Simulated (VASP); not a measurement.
# BiO (C2/m) in VASP: further runs

The runs below take BiO through single point, with PBEsol.

Everything below comes from runs of VASP 6.6.1. Logs are shortened: lines on timing, memory, paths and dates and some standing lists are left out, and cuts for length are marked.

## Step 1: The cell of the first run

The structure is monoclinic, space group C2/m (No. 12). The conventional cell has a = 5.006 Å, b = 4.932 Å, c = 9.716 Å, α = 90.00°, β = 98.63°, γ = 90.00°. Bi (site symmetry m) has 5 O at 2.38 to 2.69 Å within 3.1 Å. Within 3.6 Å of O (site symmetry m) lie 5 Bi at 2.38 to 2.69 Å and 8 O at 3.21 to 3.51 Å.

## Step 2: Single point, PBEsol (an element replaced by another)

INCAR

```
PREC = Accurate
ENCUT = 520
EDIFF = 1E-6
ISMEAR = 0
SIGMA = 0.1
LREAL = F
LASPH = T
NELM = 100
ALGO = Normal
ISIF = 2
LWAVE = F
LCHARG = F
GGA = PS
NBANDS = 29
```

KPOINTS

```
Automatic mesh
0
Gamma
  12 12 6
```

POSCAR

```
BiO
1.0
    2.5032164254     -2.4657689545      0.0000000000
    2.5032164254      2.4657689545      0.0000000000
   -1.4579886876      0.0000000000      9.6056121464
Bi O
2 2
Direct
    0.1891750000      0.1891750000      0.3427090000
    0.8108250000      0.8108250000      0.6572910000
    0.7336090000      0.7336090000      0.3855950000
    0.2663910000      0.2663910000      0.6144050000
```

Potentials or basis: VASP PAW PBE potentials, release 64 (Bi_d, O).

The run is started by

```
$ cat potpaw_PBE.64/Bi_d/POTCAR potpaw_PBE.64/O/POTCAR > POTCAR
$ mpirun -np 1 vasp_std > vasp.out
```

OUTCAR:

```text
PREC = Accurate
   ENCUT = 520
   EDIFF = 1E-6
   ISMEAR = 0
   LREAL = F
   LASPH = T
   NELM = 100
   ISIF = 2
   GGA = PS

 ion  position               nearest neighbor table
   1  0.189  0.189  0.343-   3 2.38   3 2.51   3 2.51   4 2.61   3 2.69   2 3.83   2 3.90   2 3.90

   2  0.811  0.811  0.657-   4 2.38   4 2.51   4 2.51   3 2.61   4 2.69   1 3.83   1 3.90   1 3.90

   3  0.734  0.734  0.386-   1 2.38   1 2.51   1 2.51   2 2.61   1 2.69
   4  0.266  0.266  0.614-   2 2.38   2 2.51   2 2.51   1 2.61   2 2.69

  LATTYP: Found a base centered monoclinic cell.
 ALAT       =     5.0064328508
 B/A-ratio  =     0.9850402584
 C/A-ratio  =     1.9406297524
 COS(beta)  =    -0.1500662650

  Lattice vectors:

 A1 = (   2.5032164254,  -2.4657689545,   0.0000000000)
 A2 = (   2.5032164254,   2.4657689545,   0.0000000000)
 A3 = (  -1.4579886876,   0.0000000000,   9.6056121464)

Analysis of symmetry for initial positions (statically):
=====================================================================
 Subroutine PRICEL returns:
 Original cell was already a primitive cell.

 Routine SETGRP: Setting up the symmetry group for a
 base centered monoclinic supercell.

 Subroutine GETGRP returns: Found  4 space group operations
 (whereof  4 operations were pure point group operations)
 out of a pool of  4 trial point group operations.

The static configuration has the point symmetry C_2h.

Analysis of symmetry for dynamics (positions and initial velocities):
=====================================================================
 Subroutine PRICEL returns:
 Original cell was already a primitive cell.

 Routine SETGRP: Setting up the symmetry group for a
 base centered monoclinic supercell.

 Subroutine GETGRP returns: Found  4 space group operations
 (whereof  4 operations were pure point group operations)
 out of a pool of  4 trial point group operations.

The dynamic configuration has the point symmetry C_2h.

 Subroutine INISYM returns: Found  4 space group operations
 (whereof  4 operations are pure point group operations),
 and found     1 'primitive' translations

----------------------------------------------------------------------------------------

                                     Primitive cell

  volume of cell :     118.5785

  direct lattice vectors                    reciprocal lattice vectors
     2.503216425 -2.465768955  0.000000000     0.199743017 -0.202776501  0.030318011
     2.503216425  2.465768955  0.000000000     0.199743017  0.202776501  0.030318011
    -1.457988688  0.000000000  9.605612146     0.000000000  0.000000000  0.104105807

  length of vectors
     3.513703034  3.513703034  9.715632543     0.286242491  0.286242491  0.104105807

  position of ions in fractional coordinates (direct lattice)
     0.189175000  0.189175000  0.342709000
     0.810825000  0.810825000  0.657291000
     0.733609000  0.733609000  0.385595000
     0.266391000  0.266391000  0.614405000

  ion indices of the primitive-cell ions
   primitive index   ion index
                 1           1
                 2           2
                 3           3
                 4           4

----------------------------------------------------------------------------------------

 KPOINTS: Automatic mesh

Automatic generation of k-mesh.
 Grid dimensions read from file:
 generate k-points for:   12   12    6

 Generating k-lattice:

  Cartesian coordinates                     Fractional coordinates (reciprocal lattice)
     0.016645251 -0.016898042  0.002526501     0.083333333  0.000000000  0.000000000
     0.016645251  0.016898042  0.002526501     0.000000000  0.083333333  0.000000000
     0.000000000  0.000000000  0.017350968     0.000000000  0.000000000  0.166666667

  Length of vectors
     0.023853541  0.023853541  0.017350968

  Shift w.r.t. Gamma in fractional coordinates (k-lattice)
     0.000000000  0.000000000  0.000000000

 Subroutine IBZKPT returns following result:
 ===========================================

 Found    242 irreducible k-points:

 Following reciprocal coordinates:
            Coordinates               Weight
  0.000000  0.000000  0.000000      1.000000
  0.083333 -0.000000  0.000000      4.000000
  0.166667 -0.000000  0.000000      4.000000
  0.250000 -0.000000 -0.000000      4.000000
  0.333333  0.000000 -0.000000      4.000000
  0.416667  0.000000 -0.000000      4.000000
[... 16 lines left out ...]
  0.500000  0.166667 -0.000000      4.000000
 -0.416667  0.166667  0.000000      4.000000
 [... further k-points ...]
   k-points           NKPTS =    242   k-points in BZ     NKDIM =    242   number of bands    NBANDS=     29
   number of dos      NEDOS =    301   number of ions     NIONS =      4
   total plane-waves  NPLWV =  56448
   dimension x,y,z NGX =    28 NGY =   28 NGZ =   72
   dimension x,y,z NGXF=    56 NGYF=   56 NGZF=  144
   ions per type =               2   2
   NGX,Y,Z   is equivalent  to a cutoff of  13.25, 13.25, 12.32 a.u.
   NGXF,Y,Z  is equivalent  to a cutoff of  26.50, 26.50, 24.64 a.u.
 SYSTEM =  unknown system
   PREC   = accura    normal or accurate (medium, high low for compatibility)
   ISTART =      0    job   : 0-new  1-cont  2-samecut
   ICHARG =      2    charge: 1-file 2-atom 10-const
   ISPIN  =      1    spin polarized calculation?
   LNONCOLLINEAR =      F non collinear calculations
   LSORBIT =      F    spin-orbit coupling
   LASPH  =      T    aspherical Exc in radial PAW
   ENCUT  =  520.0 eV  38.22 Ry    6.18 a.u.   6.53  6.53 18.06*2*pi/ulx,y,z
   NELM   =    100;   NELMIN=  2; NELMDL= -5     # of ELM steps
   EDIFF  = 0.1E-05   stopping-criterion for ELM
   LREAL  =      F    real-space projection
   EDIFFG = 0.1E-04   stopping-criterion for IOM
   NSW    =      0    number of steps for IOM
   IBRION =     -1    ionic relax: 0-MD 1-quasi-New 2-CG
   NFREE  =      0    steps in history (QN), initial steepest desc. (CG)
   ISIF   =      2    stress and relaxation
   ISYM   =      2    0-nonsym 1-usesym 2-fastsym
   POTIM  = 0.5000    time-step for ionic-motion
   TEBEG  =    0.0;   TEEND  =   0.0 temperature during run
   PSTRESS=    0.0 pullay stress
   NELECT =      42.0000    total number of electrons
   NUPDOWN=      -1.0000    fix difference up-down
   EMIN   =  10.00;   EMAX   =-10.00  energy-range for DOS
   EFERMI =   0.00;   METHOD = LEGACY
   ISMEAR =     0;   SIGMA  =   0.10  broadening in eV -4-tet -1-fermi 0-gaus
   EFERMI_NEDOS =   21; number of points for ismear=-14 and -15
   IALGO  =     38    algorithm
   IMIX   =      4    mixing-type and parameters
     AMIX     =   0.40;   BMIX     =  1.00
     AMIX_MAG =   1.60;   BMIX_MAG =  1.00
  volume/ion in A,a.u.               =      29.64       200.05
  Fermi-wavevector in a.u.,A,eV,Ry     =   1.158304  2.188878 18.254512  1.341669
  Thomas-Fermi vector in A             =   2.294908
   LORBIT       =      0    0 simple, 1 ext, 2 COOP (PROOUT), +10 PAW based schemes
   GGA     = PS    functional components
   LHFCALC =     F    Hartree Fock is set to
   AEXX    =    0.0000 exact exchange contribution
   IVDW    =     0    specifies the selected vdW correction
   LEPSILON=     F    determine dielectric tensor
   LRPA    =     F    only Hartree local field effects (RPA)
 non-spin polarized calculation
 Gauss-broadening in eV      SIGMA  =   0.10
  energy-cutoff  :      520.00
  volume of cell :      118.58
 maximum number of plane-waves:      3224
 NGX is ok and might be reduce to    28
   NGX = 13   NGY = 13   NGZ = 37

 number of electron      41.9999996 magnetization

 Free energy of the ion-electron system (eV)
  ---------------------------------------------------
  ext. energy  EPLUGINS =         0.00000000
  ---------------------------------------------------
  free energy    TOTEN  =       -21.05687557 eV

  energy without entropy =      -21.04851708  energy(sigma->0) =      -21.05269632

 E-fermi :   3.5271     XC(G=0):  -7.8926

 val. band max:        3.5194839076   @ k =   0.4167   0.1667  -0.0000
 cond. band min:       3.5389307739   @ k =  -0.2500   0.5000   0.3333
 fundamental gap:      0.0194468663
 Fermi energy:         3.5271279380

 k-point     1 :       0.0000    0.0000    0.0000
  band No.  band energies     occupation
      1     -20.1584      2.00000
      2     -20.1488      2.00000
      3     -20.1477      2.00000
      4     -20.0693      2.00000
      5     -20.0165      2.00000
      6     -20.0137      2.00000
[... 21 lines left out ...]
     28       9.7298      0.00000
     29      11.1337      0.00000

 k-point     2 :       0.0833   -0.0000    0.0000
  band No.  band energies     occupation
      1     -20.1532      2.00000
      2     -20.1434      2.00000
      3     -20.1395      2.00000
      4     -20.0644      2.00000
      5     -20.0184      2.00000
      6     -20.0144      2.00000
[... 21 lines left out ...]
     28      10.1464      0.00000
     29      11.0804      0.00000

 k-point     3 :       0.1667   -0.0000    0.0000
  band No.  band energies     occupation
      1     -20.1449      2.00000
      2     -20.1284      2.00000
      3     -20.1145      2.00000
      4     -20.0495      2.00000
      5     -20.0235      2.00000
      6     -20.0172      2.00000
[... 21 lines left out ...]
     28      10.3578      0.00000
     29      11.2610      0.00000

 k-point     4 :       0.2500   -0.0000   -0.0000
  band No.  band energies     occupation
      1     -20.1352      2.00000
      2     -20.1140      2.00000
      3     -20.0838      2.00000
      4     -20.0347      2.00000
      5     -20.0234      2.00000
      6     -20.0212      2.00000
[... 597 lines left out ...]
     28       9.5130      0.00000
     29      10.3846      0.00000

 k-point    23 :       0.5000    0.1667   -0.0000
  band No.  band energies     occupation
      1     -20.1198      2.00000
      2     -20.1056      2.00000
      3     -20.0667      2.00000
      4     -20.0606      2.00000
      5     -20.0403      2.00000
      6     -20.0330      2.00000
[... 21 lines left out ...]
     28       9.4649      0.00000
     29      10.0744      0.00000

 k-point    24 :      -0.4167    0.1667    0.0000
  band No.  band energies     occupation
      1     -20.1140      2.00000
      2     -20.1016      2.00000
      3     -20.0671      2.00000
      4     -20.0616      2.00000
      5     -20.0360      2.00000
      6     -20.0309      2.00000
[... 21 lines left out ...]
     28       9.3569      0.00000
     29      10.2587      0.00000

 [... further k-points ...]
[... 5 lines left out ...]
  --------------------------------------------------------------------------------------
  -------------------------------------------------------------------------------------
  Total       -2.3736914     -2.3699936     -3.8122632      0.0000000      0.0000000     -0.1654196
  in kB      -32.0722189    -32.0222563    -51.5095358      0.0000000      0.0000000     -2.2350729
  external PRESSURE =     -38.5346703 kB  Pullay stress =       0.0000000 kB

 VOLUME and BASIS-vectors are now :
 -----------------------------------------------------------------------------
  energy-cutoff  :      520.00
  volume of cell :      118.58
      direct lattice vectors                 reciprocal lattice vectors
     2.503216425 -2.465768955  0.000000000     0.199743017 -0.202776501  0.030318011
     2.503216425  2.465768955  0.000000000     0.199743017  0.202776501  0.030318011
    -1.457988688  0.000000000  9.605612146     0.000000000  0.000000000  0.104105807

 POSITION                                       TOTAL-FORCE (eV/Angst)
 -----------------------------------------------------------------------------------
      0.44743      0.00000      3.29193        -0.063612      0.000000      0.804600
      3.10102      0.00000      6.31368         0.063612      0.000000     -0.804600
      3.11057      0.00000      3.70388         0.162621      0.000000      0.496831
      0.43787      0.00000      5.90174        -0.162621      0.000000     -0.496831
 -----------------------------------------------------------------------------------
    total drift:                                0.000000      0.000000     -0.000000

  FREE ENERGIE OF THE ION-ELECTRON SYSTEM (eV)
  ---------------------------------------------------
  free  energy   TOTEN  =       -21.0568755686 eV

  energy  without entropy=      -21.0485170762  energy(sigma->0) =      -21.05269632
```

Run time: 13 min. Hardware: 1 thread of Intel Xeon Platinum 8124M at 3.00GHz (Skylake/Cascade Lake), shared host; peak memory 0.73 GiB.

What came out:

```
Free energy            : -21.0569 eV
Pressure               : -3.9 GPa
Largest force          : 0.807 eV/Å
Band gap on the k mesh : zero (bands 21 and 22 overlap by 2.37 eV)
```

Forces in eV/Å, atoms in the order of the input:
```
Bi  -0.064  0.000  0.805
Bi   0.064  0.000 -0.805
O    0.163  0.000  0.497
O   -0.163  0.000 -0.497
```

Caveat: the cell differs from its parent crystal (an element replaced by another); the PAW data sets were made with another functional, which shifts forces and pressure a little; spin-orbit coupling is left out, which moves the levels of the heavy elements.

## Step 3: Single point, PBEsol (an element replaced by another)

INCAR

```
ALGO     = Normal         # electronic algorithm
EDIFF    = 1E-7           # SCF threshold, eV
ENCUT    = 520            # plane-wave cutoff, eV
GGA      = PS             # functional
ISIF     = 2              # what is computed and relaxed
ISMEAR   = 0              # smearing method
LASPH    = T              # aspherical terms in the spheres
LCHARG   = F              # write CHGCAR
LREAL    = F              # projectors in reciprocal space
LWAVE    = F              # write WAVECAR
NBANDS   = 29             # bands
NELM     = 100            # most SCF steps
PREC     = Accurate       # precision mode
SIGMA    = 0.1            # smearing width, eV
```

KPOINTS

```
k-points
0
Gamma
  6 6 2
```

POSCAR is that of step 2.

Potentials or basis: VASP PAW PBE potentials, release 64 (Bi_d, O).

The run is started by

```
$ cat potpaw_PBE.64/Bi_d/POTCAR potpaw_PBE.64/O/POTCAR > POTCAR
$ mpirun -np 1 vasp_std > vasp.out
```

OUTCAR:

```text
EDIFF = 1E-7
   ENCUT = 520
   GGA = PS
   ISIF = 2
   ISMEAR = 0
   LASPH = T
   LREAL = F
   NELM = 100
   PREC = Accurate

 ion  position               nearest neighbor table
   1  0.189  0.189  0.343-   3 2.38   3 2.51   3 2.51   4 2.61   3 2.69   2 3.83   2 3.90   2 3.90

   2  0.811  0.811  0.657-   4 2.38   4 2.51   4 2.51   3 2.61   4 2.69   1 3.83   1 3.90   1 3.90

   3  0.734  0.734  0.386-   1 2.38   1 2.51   1 2.51   2 2.61   1 2.69
   4  0.266  0.266  0.614-   2 2.38   2 2.51   2 2.51   1 2.61   2 2.69

  LATTYP: Found a base centered monoclinic cell.
 ALAT       =     5.0064328508
 B/A-ratio  =     0.9850402584
 C/A-ratio  =     1.9406297524
 COS(beta)  =    -0.1500662650

  Lattice vectors:

 A1 = (   2.5032164254,  -2.4657689545,   0.0000000000)
 A2 = (   2.5032164254,   2.4657689545,   0.0000000000)
 A3 = (  -1.4579886876,   0.0000000000,   9.6056121464)

Analysis of symmetry for initial positions (statically):
=====================================================================
 Subroutine PRICEL returns:
[... 169 lines left out ...]
  ---------------------------------------------------
  ext. energy  EPLUGINS =         0.00000000
  ---------------------------------------------------
  free energy    TOTEN  =       -21.04874592 eV

  energy without entropy =      -21.04380950  energy(sigma->0) =      -21.04627771

 E-fermi :   3.5062     XC(G=0):  -7.8729

 val. band max:        3.4269471383   @ k =  -0.3333   0.1667   0.0000
 cond. band min:       3.5139563156   @ k =  -0.1667   0.1667   0.0000
 fundamental gap:      0.0870091773
 Fermi energy:         3.5062185122

 k-point     1 :       0.0000    0.0000    0.0000
  band No.  band energies     occupation
      1     -20.1502      2.00000
      2     -20.1407      2.00000
      3     -20.1327      2.00000
      4     -20.0538      2.00000
      5     -20.0039      2.00000
      6     -19.9990      2.00000
[... 757 lines left out ...]
     28       9.7591      0.00000
     29      10.5286      0.00000

 [... further k-points ...]
[... 5 lines left out ...]
  --------------------------------------------------------------------------------------
  -------------------------------------------------------------------------------------
  Total       -2.4993472     -2.3544972     -3.7122506      0.0000000      0.0000000     -0.1751701
  in kB      -33.7700226    -31.8128765    -50.1582114      0.0000000      0.0000000     -2.3668170
  external PRESSURE =     -38.5803702 kB  Pullay stress =       0.0000000 kB

 VOLUME and BASIS-vectors are now :
 -----------------------------------------------------------------------------
  energy-cutoff  :      520.00
  volume of cell :      118.58
      direct lattice vectors                 reciprocal lattice vectors
     2.503216425 -2.465768955  0.000000000     0.199743017 -0.202776501  0.030318011
     2.503216425  2.465768955  0.000000000     0.199743017  0.202776501  0.030318011
    -1.457988688  0.000000000  9.605612146     0.000000000  0.000000000  0.104105807

 POSITION                                       TOTAL-FORCE (eV/Angst)
 -----------------------------------------------------------------------------------
      0.44743      0.00000      3.29193        -0.065584      0.000000      0.756823
      3.10102      0.00000      6.31368         0.065584      0.000000     -0.756823
      3.11057      0.00000      3.70388         0.163107      0.000000      0.571489
      0.43787      0.00000      5.90174        -0.163107      0.000000     -0.571489
 -----------------------------------------------------------------------------------
    total drift:                                0.000000      0.000000     -0.000000

  FREE ENERGIE OF THE ION-ELECTRON SYSTEM (eV)
  ---------------------------------------------------
  free  energy   TOTEN  =       -21.0487459199 eV

  energy  without entropy=      -21.0438095014  energy(sigma->0) =      -21.04627771
```

Wall time 2.2 min (1 thread of Intel Xeon Platinum 8124M at 3.00GHz (Skylake/Cascade Lake), shared host); peak memory 0.26 GiB.

What came out:

```yaml
Free_energy: -21.0487 eV
Pressure: -3.9 GPa
Largest_force: 0.760 eV/Å
Band_gap_on_the_k_mesh: zero (bands 21 and 22 overlap by 2.38 eV)
```

Forces in eV/Å, atoms in the order of the input:
```
Bi  -0.066  0.000  0.757
Bi   0.066  0.000 -0.757
O    0.163  0.000  0.571
O   -0.163  0.000 -0.571
```

Caveat: the cell differs from its parent crystal (an element replaced by another); the PAW data sets were made with another functional, which shifts forces and pressure a little; spin-orbit coupling is left out, which moves the levels of the heavy elements.
